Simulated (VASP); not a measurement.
# NaWO3 (P4/mmm) in VASP: further runs, part 2 of 2

VASP 6.6.1.

**6. Single point, PBEsol (strain +0.000 along x and y, -0.015 along z)**

File INCAR:

```
SYSTEM = NaWO3
ALGO = Normal
EDIFF = 1E-6
ENCUT = 520
GGA = PS
ISIF = 2
ISMEAR = 0
LASPH = .TRUE.
LCHARG = .TRUE.
LELF = .TRUE.
LREAL = .FALSE.
LVHAR = .TRUE.
LWAVE = .FALSE.
NBANDS = 28
NELM = 100
PREC = Accurate
SIGMA = 0.15
```

File KPOINTS:

```
k-points
0
G
  12 12 12
  0 0 0
```

File POSCAR:

```
NaWO3
1.0
    3.8500000000      0.0000000000      0.0000000000
    0.0000000000      3.8500000000      0.0000000000
    0.0000000000      0.0000000000      3.7922500000
Na W O
1 1 3
Direct
    0.0000000000      0.0000000000      0.0000000000
    0.5000000000      0.5000000000      0.5000000000
    0.5000000000      0.5000000000      0.0000000000
    0.0000000000      0.5000000000      0.5000000000
    0.5000000000      0.0000000000      0.5000000000
```

Potentials or basis: VASP PAW PBE potentials, release 64 (Na_pv, W_sv, O).

The run is started by

```
$ cat potpaw_PBE.64/Na_pv/POTCAR potpaw_PBE.64/W_sv/POTCAR potpaw_PBE.64/O/POTCAR > POTCAR
$ mpirun -np 1 vasp_std > vasp.out
```

OUTCAR:

```text
SYSTEM = NaWO3
   EDIFF = 1E-6
   ENCUT = 520
   GGA = PS
   ISIF = 2
   ISMEAR = 0
   LASPH = .TRUE.
   LREAL = .FALSE.
   NELM = 100
   PREC = Accurate

 ion  position               nearest neighbor table
   1  0.000  0.000  0.000-
   2  0.500  0.500  0.500-   3 1.90   3 1.90   5 1.93   4 1.93   5 1.93   4 1.93
   3  0.500  0.500  0.000-   2 1.90   2 1.90
   4  0.000  0.500  0.500-   2 1.93   2 1.93
   5  0.500  0.000  0.500-   2 1.93   2 1.93

  LATTYP: Found a simple tetragonal cell.
 ALAT       =     3.8500000000
 C/A-ratio  =     0.9850000000

  Lattice vectors:

 A1 = (   3.8500000000,   0.0000000000,   0.0000000000)
 A2 = (   0.0000000000,   3.8500000000,   0.0000000000)
 A3 = (   0.0000000000,   0.0000000000,   3.7922500000)

Analysis of symmetry for initial positions (statically):
=====================================================================
 Subroutine PRICEL returns:
 Original cell was already a primitive cell.

[... 170 lines left out ...]
  ext. energy  EPLUGINS =         0.00000000
  ---------------------------------------------------
  free energy    TOTEN  =       -41.55675054 eV

  energy without entropy =      -41.54842583  energy(sigma->0) =      -41.55258818

 E-fermi :   6.4699     XC(G=0): -11.1966

 val. band max:        6.4660589158   @ k =   0.5000   0.1667   0.1667
 cond. band min:       6.4841475927   @ k =   0.1667   0.1667   0.1667
 fundamental gap:      0.0180886769
 Fermi energy:         6.4699273871

 k-point     1 :       0.0000    0.0000    0.0000
  band No.  band energies     occupation
      1     -69.6814      2.00000
      2     -34.0429      2.00000
      3     -34.0014      2.00000
      4     -34.0014      2.00000
      5     -18.1064      2.00000
      6     -18.1064      2.00000
[... 733 lines left out ...]
     27      15.4568      0.00000
     28      16.4581      0.00000

 [... further k-points ...]
[... 5 lines left out ...]
  --------------------------------------------------------------------------------------
  -------------------------------------------------------------------------------------
  Total        2.6446524      2.6446524      5.3980333      0.0000000      0.0000000      0.0000000
  in kB       75.3808046     75.3808046    153.8607062      0.0000000      0.0000000      0.0000000
  external PRESSURE =     101.5407718 kB  Pullay stress =       0.0000000 kB

 VOLUME and BASIS-vectors are now :
 -----------------------------------------------------------------------------
  energy-cutoff  :      520.00
  volume of cell :       56.21
      direct lattice vectors                 reciprocal lattice vectors
     3.850000000  0.000000000  0.000000000     0.259740260  0.000000000  0.000000000
     0.000000000  3.850000000  0.000000000     0.000000000  0.259740260  0.000000000
     0.000000000  0.000000000  3.792250000     0.000000000  0.000000000  0.263695695

 POSITION                                       TOTAL-FORCE (eV/Angst)
 -----------------------------------------------------------------------------------
      0.00000      0.00000      0.00000         0.000000      0.000000      0.000000
      1.92500      1.92500      1.89613         0.000000      0.000000      0.000000
      1.92500      1.92500      0.00000         0.000000      0.000000      0.000000
      0.00000      1.92500      1.89613         0.000000      0.000000      0.000000
      1.92500      0.00000      1.89613         0.000000      0.000000      0.000000
 -----------------------------------------------------------------------------------
    total drift:                                0.000000      0.000000     -0.000000

  FREE ENERGIE OF THE ION-ELECTRON SYSTEM (eV)
  ---------------------------------------------------
  free  energy   TOTEN  =       -41.5567505371 eV

  energy  without entropy=      -41.5484258296  energy(sigma->0) =      -41.55258818
```

OSZICAR:

```text
N       E                     dE             d eps       ncg     rms          rms(c)
DAV:   1     0.434985913754E+03    0.43499E+03   -0.21760E+04 11628   0.162E+03
DAV:   2    -0.121978000536E+02   -0.44718E+03   -0.42966E+03 12052   0.478E+02
DAV:   3    -0.474322118360E+02   -0.35234E+02   -0.34726E+02 12692   0.134E+02
DAV:   4    -0.481667183047E+02   -0.73451E+00   -0.73136E+00 13064   0.204E+01
DAV:   5    -0.481764087018E+02   -0.96904E-02   -0.96874E-02 12700   0.249E+00    0.468E+01
DAV:   6    -0.417859451486E+02    0.63905E+01   -0.22582E+01 12844   0.430E+01    0.139E+01
DAV:   7    -0.416303103066E+02    0.15563E+00   -0.14347E+00 12368   0.865E+00    0.119E+01
DAV:   8    -0.415775019853E+02    0.52808E-01   -0.25828E-01 12848   0.508E+00    0.518E+00
DAV:   9    -0.415594835612E+02    0.18018E-01   -0.21657E-02 12208   0.139E+00    0.144E+00
DAV:  10    -0.415568217854E+02    0.26618E-02   -0.13898E-02 12524   0.892E-01    0.129E-01
DAV:  11    -0.415568120523E+02    0.97331E-05   -0.51950E-04 13592   0.188E-01    0.189E-01
DAV:  12    -0.415567510731E+02    0.60979E-04   -0.18595E-04 12428   0.126E-01    0.414E-02
DAV:  13    -0.415567503546E+02    0.71855E-06   -0.25557E-05 13516   0.390E-02    0.261E-03
DAV:  14    -0.415567505371E+02   -0.18252E-06   -0.69978E-07  7796   0.704E-03
   1 F= -.41556751E+02 E0= -.41552588E+02  d E =-.832471E-02
```

Run time: 4 min. Hardware: 1 thread of Intel Xeon Platinum 8488C (Sapphire Rapids), shared host; peak memory 0.37 GiB.

Results:

* Free energy: -41.5568 eV
* Pressure: 10.2 GPa
* Band gap on the k mesh: zero (an odd number of electrons rules out a gap without spin polarisation)

Levels at points of the mesh, in eV from the Fermi level:
```tsv
k point	band 15	band 16	band 17	band 18	band 19	band 20	band 21	band 22	band 23	band 24
(0.00, 0.00, 0.00)	-4.35	-4.26	-3.95	-3.95	-3.94	-1.66	-1.65	-1.65	2.16	3.38
(0.50, 0.00, 0.00)	-5.73	-5.59	-4.76	-4.08	-4.03	-1.56	1.61	1.62	3.57	5.18
(0.50, 0.50, 0.00)	-6.34	-5.29	-5.29	-4.95	-3.09	1.65	1.65	3.02	5.08	6.75
(0.00, 0.00, 0.50)	-5.63	-5.63	-4.72	-4.03	-4.03	-1.55	1.84	1.84	3.40	5.05
(0.50, 0.00, 0.50)	-6.37	-5.17	-5.15	-4.96	-3.10	1.66	1.87	3.17	4.67	6.75
(0.50, 0.50, 0.50)	-8.50	-8.34	-3.08	-3.08	-3.06	3.06	3.21	3.21	4.72	9.03
```

Caveat: the cell differs from its parent crystal (strain +0.000 along x and y, -0.015 along z); the stress differs along the axes, from 8 to 15 GPa; the PAW data sets were made with another functional, which shifts forces and pressure a little; spin-orbit coupling is left out, which moves the levels of the heavy elements; an odd number of electrons without spin polarisation forces a metal; a magnetic or distorted state may lie lower.

**7. Overview**

| cell | gap on the mesh (eV) | pressure (GPa) |
| --- | --- | --- |
| a = 3.735, b = 3.735, c = 3.908 Å, 5 atoms | none | 20.0 |
| a = 3.735, b = 3.735, c = 3.966 Å, 5 atoms | none | 16.4 |
| a = 3.850, b = 3.850, c = 3.735 Å, 5 atoms | none | 14.8 |
| a = 3.792, b = 3.792, c = 3.850 Å, 5 atoms | none | 14.3 |
| a = 3.850, b = 3.850, c = 3.792 Å, 5 atoms | none | 10.2 |

Alike in all rows: task single point; level PBEsol; potentials or basis VASP PAW PBE potentials, release 64 (Na_pv, W_sv, O); no spin polarisation; k mesh 12 × 12 × 12; cutoff (eV) 520; smearing gaussian 0.15 eV.

Caveats: the PAW data sets were made with another functional, which shifts forces and pressure a little; spin-orbit coupling is left out, which moves the levels of the heavy elements; an odd number of electrons without spin polarisation forces a metal; a magnetic or distorted state may lie lower; the stress differs along the axes, from 4 to 28 GPa (at least some runs); the stress differs along the axes, from -3 to 26 GPa (at least some runs); the stress differs along the axes, from 9 to 26 GPa (at least some runs).

Absolute energies hang on the potentials; compare differences alone.

The gap in the log of VASP goes by the Fermi energy; the results here count the filled bands.